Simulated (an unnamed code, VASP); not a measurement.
## Tl4S3 (P2_1/c): VASP beside the unnamed code

One calculation is typed for both programs; each brings its own data sets. How far apart do they land? Of the first pair: The structure shown is the start of the unnamed-code relaxation below; VASP solves that cell, so the two are compared at the walk's first step.

Calculated with the unnamed code; plane waves, with VASP 6.6.1 beside it; LDA.

### Step 1. The structure

The structure is monoclinic, space group P2_1/c (No. 14). Conventional cell: a = 7.943 Å, b = 13.092 Å, c = 8.036 Å, α = 90.00°, β = 103.43°, γ = 90.00°. Nearest to Tl lie 4 S at 2.51 to 2.60 Å. Nearest to Tl lie 5 S at 3.01 to 3.26 Å. Nearest to Tl lie 4 S at 2.89 to 3.23 Å. Nearest to Tl lie 2 S at 2.94 to 3.15 Å. Nearest to S lie 5 Tl at 2.51 to 3.22 Å. S has 5 Tl at 2.58 to 3.28 Å nearest. Farther neighbours and most contacts between anions are not listed.

### Step 2. The unnamed code: relaxation, LDA

The unnamed code runs on its default PAW (the set named soft_2) files.

The two programs are compared at the cell with which this relaxation starts, whose forces are those of its first step.

Contents of input.yaml:

```yaml
crystal:
  lattice:
    - [7.9434, 0.0, 0.0]
    - [0.0, 13.0918685, 0.0]
    - [-1.8657892, 0.0, 7.8163848]
  atoms:
    - { symbol: Tl, position: [0.32075302, 0.23039764, 0.45801532] }
    - { symbol: Tl, position: [0.67924698, 0.73039764, 0.04198468] }
    - { symbol: Tl, position: [0.67924698, 0.76960236, 0.54198468] }
    - { symbol: Tl, position: [0.32075302, 0.26960236, 0.95801532] }
    - { symbol: Tl, position: [0.84786469, 0.1943327, 0.58188914] }
    - { symbol: Tl, position: [0.15213531, 0.6943327, 0.91811086] }
    - { symbol: Tl, position: [0.15213531, 0.8056673, 0.41811086] }
    - { symbol: Tl, position: [0.84786469, 0.3056673, 0.08188914] }
    - { symbol: Tl, position: [0.89523608, 0.44994663, 0.71539139] }
    - { symbol: Tl, position: [0.10476392, 0.94994663, 0.78460861] }
    - { symbol: Tl, position: [0.10476392, 0.55005337, 0.28460861] }
    - { symbol: Tl, position: [0.89523608, 0.05005337, 0.21539139] }
    - { symbol: Tl, position: [0.54801584, 0.49802391, 0.27938808] }
    - { symbol: Tl, position: [0.45198416, 0.99802391, 0.22061192] }
    - { symbol: Tl, position: [0.45198416, 0.50197609, 0.72061192] }
    - { symbol: Tl, position: [0.54801584, 0.00197609, 0.77938808] }
    - { symbol: S, position: [0.07111317, 0.14865773, 0.93069192] }
    - { symbol: S, position: [0.92888683, 0.64865773, 0.56930808] }
    - { symbol: S, position: [0.92888683, 0.85134227, 0.06930808] }
    - { symbol: S, position: [0.07111317, 0.35134227, 0.43069192] }
    - { symbol: S, position: [0.52909862, 0.25621522, 0.75564056] }
    - { symbol: S, position: [0.47090138, 0.75621522, 0.74435944] }
    - { symbol: S, position: [0.47090138, 0.74378478, 0.24435944] }
    - { symbol: S, position: [0.52909862, 0.24378478, 0.25564056] }
    - { symbol: S, position: [0.23577704, 0.04138457, 0.46340853] }
    - { symbol: S, position: [0.76422296, 0.54138457, 0.03659147] }
    - { symbol: S, position: [0.76422296, 0.95861543, 0.53659147] }
    - { symbol: S, position: [0.23577704, 0.45861543, 0.96340853] }
basis:
  ecutwfc: 420
  xc_grid: 2
hamiltonian:
  xc: lda
kpoints:
  mp_grid: { grid: [4, 2, 4] }
scf:
  occupations: { method: fermi_dirac, width: 0.01 }
  max_iter: 150
output:
  forces: true
  stress: true
relax:
  f_tol: 0.01
  max_steps: 60
  cell: {}
checkpoint:
  write: "../lda.run"
  compress: false
  write_wavefunctions: false
  write_every: 100000
```

Launch:

```console
> dft run input.yaml --threads 4 --pin off --max-ram 5652MiB --backend cpu --events-out ev --progress --plain --runs-dir out
```

Numbers of over 12 decimals in the logs are rounded to 6 here.

What it wrote:

```text
Engine: dft, aarch64-unknown-linux-gnu
Pseudopotentials: kind: paw
Pseudopotential: Tl, paw, valence charge 13, recommended cutoff 420 eV (normal), Tl.paw
Pseudopotential: S, paw, valence charge 6, recommended cutoff 420 eV (normal), S.paw
Functional definition: SPW92
  exchange = slater_x
  correlation = pw_c
Crystal: 28 atoms, lattice volume = 812.857 Å³
Basis set: ecut = 420 eV, 15941 PW (Γ), exchange–correlation on 108×180×108 points (8 copies of the dense FFT grid, shifted against one another)
Bands: 168, of which v1, the nominal top of the filled ones, is band 140 counted from 1 (139 counted from 0)
Symmetry: 4 space group operations
Space group: P21/c (ITA 14), of the structure as read, at distance tolerance 9.3e-5 Å
k-points: 20 of 32
Non-local potential: Tl, projectors of the file, l = 0: 2, l = 1: 2, l = 2: 2, l = 3: 1
Non-local potential: S, projectors of the file, l = 0: 2, l = 1: 2, l = 2: 2
PAW form: soft (Blöchl's): semilocal exchange-correlation on the pseudo side does not see the compensation charge
PAW frozen core: Tl, regenerated for the run's functional, and the local potential with it (the file was generated under x = pbe(κ = 0.804, μ = 0.219515), c = pbe(β = 0.066725))
PAW frozen core: S, regenerated for the run's functional, and the local potential with it (the file was generated under x = pbe(κ = 0.804, μ = 0.219515), c = pbe(β = 0.066725))
PAW one-centre angular grid: Tl, 590 points (default); XC on 64 Gauss nodes
PAW one-centre angular grid: S, 110 points (default); XC on 64 Gauss nodes
Initial density: superposition of atomic densities (neutral atoms: chi_scale 0, normalization atom), corrected by the library's trained network
Initial wavefunctions: pseudopotential atomic-orbital guess
Functional: x = slater, c = lda
SCF iter   1: F=—  HF=-188785.945062 eV  |F-HF|=—  |Δ(HF+E_count)|=         —  Δρ=6.45e-3  dr2=5.42e-1  ethr=1.77e-3  ⟨swp⟩=6.0  Hψ=11834  notcnv=0  defer=21
preconditioner: auto → Resta (q_TF=auto, 2.284 Å⁻¹)  ε∞=4.9  [insulator: Δε(μ)=0.724 eV  Ē_g=11.094 eV  σ=0.010 eV  W_gap=1.00  n_scr=162 (ndim 8)  ℏωp=21.8 eV  f_vac=0.009  D(μ)=0.00/eV (n_scr^D=0)  ε∞_Penn≈4.9]
SCF iter   2: F=—  HF=-188785.831813 eV  |F-HF|=—  |Δ(HF+E_count)|=   1.13e-1  Δρ=3.15e-3  dr2=1.32e-1  ethr=1.93e-4  ⟨swp⟩=1.1  Hψ=3881  notcnv=0  defer=367
SCF iter   3: F=—  HF=-188785.795256 eV  |F-HF|=—  |Δ(HF+E_count)|=   3.66e-2  Δρ=4.84e-4  dr2=2.71e-3  ethr=4.70e-5  ⟨swp⟩=2.0  Hψ=3951  notcnv=0  defer=459
SCF iter   4: F=—  HF=-188785.795041 eV  |F-HF|=—  |Δ(HF+E_count)|=   2.15e-4  Δρ=9.20e-5  dr2=8.68e-5  ethr=9.68e-7  ⟨swp⟩=2.9  Hψ=5639  notcnv=0  defer=459
SCF iter   5: F=—  HF=-188785.795482 eV  |F-HF|=—  |Δ(HF+E_count)|=   4.41e-4  Δρ=2.56e-5  dr2=8.52e-6  ethr=3.10e-8  ⟨swp⟩=2.0  Hψ=5652  notcnv=0  defer=459
SCF iter   6: F=—  HF=-188785.795483 eV  |F-HF|=—  |Δ(HF+E_count)|=   9.82e-7  Δρ=5.77e-6  dr2=4.72e-7  ethr=3.04e-9  ⟨swp⟩=3.0  Hψ=5685  notcnv=0  defer=459
SCF iter   7: F=-188785.795483 eV  HF=-188785.795483 eV  |F-HF|=1.07e-8  |Δ(HF+E_count)|=   2.53e-9  Δρ=1.55e-6  dr2=3.67e-8  ethr=3.57e-11  ⟨swp⟩=4.0  Hψ=10091  notcnv=0
SCF 1 converged in 7 iterations: F = -188785.795483 eV  dr2 = 3.67e-8
  greatest PAW one-centre occupation: 0.966 electrons in one spin orbital (limit 2), on the Tl atom at site 15 (counted from 0), in its partial waves of l = 2
relax step   1: F+E_penalty+E_count = -188785.79548258 eV  Δ(F+E_penalty+E_count) = +0.000e0 eV  max|allowed force component| = 1.675e-1 eV/Å  Δτ_max = 0.0000 Å  P = -2.998 GPa  Ω = 812.857 Å³  (7 SCF iters, dr2 threshold 1.00e-7 eV, accepted)
[...]
relax step   8: F+E_penalty+E_count = -188786.66063198 eV  Δ(F+E_penalty+E_count) = -6.123e-4 eV  max|allowed force component| = 4.483e-3 eV/Å  Δτ_max = 0.0101 Å  P = -0.004 GPa  Ω = 726.272 Å³  energy of the carried Pulay correction = +1.443e-2 eV  (6 SCF iters, dr2 threshold 1.04e-8 eV, accepted)
[...]
relax step   9: F+E_penalty+E_count = -188786.64789929 eV  Δ(F+E_penalty+E_count) = +1.273e-2 eV  max|allowed force component| = 4.482e-3 eV/Å  Δτ_max = 0.0000 Å  P = -0.012 GPa  Ω = 726.272 Å³  stress off target by 2.12e-2 GPa  SCF on the basis re-selected at this cell (its energy is not comparable with the rows above)  (6 SCF iters)
basis re-selected at this cell: Δ(F+E_penalty+E_count) = +1.273e-2 eV, ΔP = -0.008 GPa vs the last step (what re-selecting the basis moved, of the pressure what is left beyond the Pulay correction that the steps carried, after the strain that the cell walked since its last selection, with what the two solves' SCF thresholds leave and, on support functions, any second-order correction that the steps lacked; it is no m [...]
SCF converged after 6 iterations
Free energy (F): -188786.647899 eV
Harris-Foulkes:  -188786.647899 eV  (|F-HF|=5.82e-11)
Internal energy: -188786.647899 eV  (E = F + TS)
E sigma→0 (E₀):  -188786.647899 eV
Fermi energy:    7.871053 eV
--- Per-component energies (eV) ---
  E_band       = -207.790358
  E_kinetic    = 6622.762225
  E_local      = -16970.208220  (includes V_loc(G=0)·N_el)
  E_nonlocal   = 5507.483465
  E_hartree    = 6221.882292
  E_xc         = -4810.667590
  E_vxc        = -3332.644818  (∫ρ·V_xc dr)
  E_paw        = -164724.678736  (= ΣΔE_a)
  E_vpaw       = -4478.948212  (= ΣTr[D̂ρ^β])
  E_aug_tail   = 0.000533  (compensation charges beyond the density's cutoff)
  E_ewald      = -20632.795266
  E_core_change = -0.426603  (= ΣΔE_core)
  E_smearing   = -0.000000  (= −TS)
  E_closure    = 0.000000  (closes the sum)
  Σ components = -188786.647899   (vs F -188786.647899, Δ=0.00e0)
--- Forces (eV/Å), atoms counted from 1 ---
  atom   1  Tl     0.00448235     0.00072104    -0.00103801
  atom   2  Tl    -0.00448235     0.00072104     0.00103801
  atom   3  Tl    -0.00448235    -0.00072104     0.00103801
  atom   4  Tl     0.00448235    -0.00072104    -0.00103801
  atom   5  Tl     0.00051637    -0.00107358    -0.00047459
  atom   6  Tl    -0.00051637    -0.00107358     0.00047459
  atom   7  Tl    -0.00051637     0.00107358     0.00047459
  atom   8  Tl     0.00051637     0.00107358    -0.00047459
  atom   9  Tl    -0.00177084    -0.00107977     0.00304918
  atom  10  Tl     0.00177084    -0.00107977    -0.00304918
  atom  11  Tl     0.00177084     0.00107977    -0.00304918
  atom  12  Tl    -0.00177084     0.00107977     0.00304918
  atom  13  Tl     0.00180377    -0.00039294    -0.00323322
  atom  14  Tl    -0.00180377    -0.00039294     0.00323322
  atom  15  Tl    -0.00180377     0.00039294     0.00323322
  atom  16  Tl     0.00180377     0.00039294    -0.00323322
  atom  17  S      0.00046550     0.00121156    -0.00015670
  atom  18  S     -0.00046550     0.00121156     0.00015670
  atom  19  S     -0.00046550    -0.00121156     0.00015670
  atom  20  S      0.00046550    -0.00121156    -0.00015670
  atom  21  S     -0.00263883     0.00016441     0.00032546
  atom  22  S      0.00263883     0.00016441    -0.00032546
  atom  23  S      0.00263883    -0.00016441    -0.00032546
  atom  24  S     -0.00263883    -0.00016441     0.00032546
  atom  25  S     -0.00075064    -0.00107642    -0.00008750
  atom  26  S      0.00075064    -0.00107642     0.00008750
  atom  27  S      0.00075064     0.00107642     0.00008750
  atom  28  S     -0.00075064     0.00107642    -0.00008750
  max |Σ_I F_I| component: 1.73e-18 eV/Å
--- Stress (GPa, compression-positive) ---
       -0.005479       0.000000      -0.005265
        0.000000      -0.021177      -0.000000
       -0.005265      -0.000000      -0.009353
  P = ⅓ Tr σ = -0.0120 GPa (-0.120 kbar)
--- Relaxed structure (8 steps of the walk, 8 accepted, 1 SCFs on fresh bases) ---
  F+E_penalty+E_count = -188786.64789929 eV   max|allowed force component| = 4.482e-3 eV/Å   (the final SCF, on the basis selected at the relaxed cell)
  cell:  # Å, volume = 726.2715 Å³
    - [7.613179, -1.1266615294723519e-17, -0.050740]
    - [-1.856900645549879e-17, 12.605563, -9.231985634031266e-17]
    - [-1.838154, -5.247239308408907e-17, 7.580070]
  atoms:
    - { symbol: Tl, position: [0.336581, 0.229065, 0.467760] }
    - { symbol: Tl, position: [0.663419, 0.729065, 0.032240] }
    - { symbol: Tl, position: [0.663419, 0.770935, 0.532240] }
    - { symbol: Tl, position: [0.336581, 0.270935, 0.967760] }
    - { symbol: Tl, position: [0.866933, 0.192409, 0.592931] }
    - { symbol: Tl, position: [0.133067, 0.692409, 0.907069] }
    - { symbol: Tl, position: [0.133067, 0.807591, 0.407069] }
    - { symbol: Tl, position: [0.866933, 0.307591, 0.092931] }
    - { symbol: Tl, position: [0.885335, 0.444856, 0.714521] }
    - { symbol: Tl, position: [0.114665, 0.944856, 0.785479] }
    - { symbol: Tl, position: [0.114665, 0.555144, 0.285479] }
    - { symbol: Tl, position: [0.885335, 0.055144, 0.214521] }
    - { symbol: Tl, position: [0.550194, 0.502003, 0.288760] }
    - { symbol: Tl, position: [0.449806, 1.002003, 0.211240] }
    - { symbol: Tl, position: [0.449806, 0.497997, 0.711240] }
    - { symbol: Tl, position: [0.550194, -0.00200316, 0.788760] }
    - { symbol: S, position: [0.084494, 0.141922, 0.948294] }
    - { symbol: S, position: [0.915506, 0.641922, 0.551706] }
    - { symbol: S, position: [0.915506, 0.858078, 0.051706] }
    - { symbol: S, position: [0.084494, 0.358078, 0.448294] }
    - { symbol: S, position: [0.558037, 0.243351, 0.772888] }
    - { symbol: S, position: [0.441963, 0.743351, 0.727112] }
    - { symbol: S, position: [0.441963, 0.756649, 0.227112] }
    - { symbol: S, position: [0.558037, 0.256649, 0.272888] }
    - { symbol: S, position: [0.234160, 0.037088, 0.463043] }
    - { symbol: S, position: [0.765840, 0.537088, 0.036957] }
    - { symbol: S, position: [0.765840, 0.962912, 0.536957] }
    - { symbol: S, position: [0.234160, 0.462912, 0.963043] }
```

Elapsed: 6.3 min, on 4 threads of Arm Neoverse V2, shared host; peak memory 3.7 GiB.

Reading the cycles: dr2 is the Hartree energy of the density residual (eV), the measure of convergence; HF is the Harris–Foulkes estimate of the energy, which meets the free energy F at convergence.

(Continued in part 2 of 3.)

[Lines on the potential files, build, host, timing and source positions are cut from VASP's logs without a mark.]

[Logs are printed without paths, hosts, clocks, repeated set-up lines and the standing remarks that a program may print on its own settings, such as how far it seeks lower states.]

[Hosts, paths, dates, database ids (printed as entryN), source tags and the programs' standing remarks are cut or masked in the printed files.]

[VASP runs that did not converge can be left out without a line of their own.]
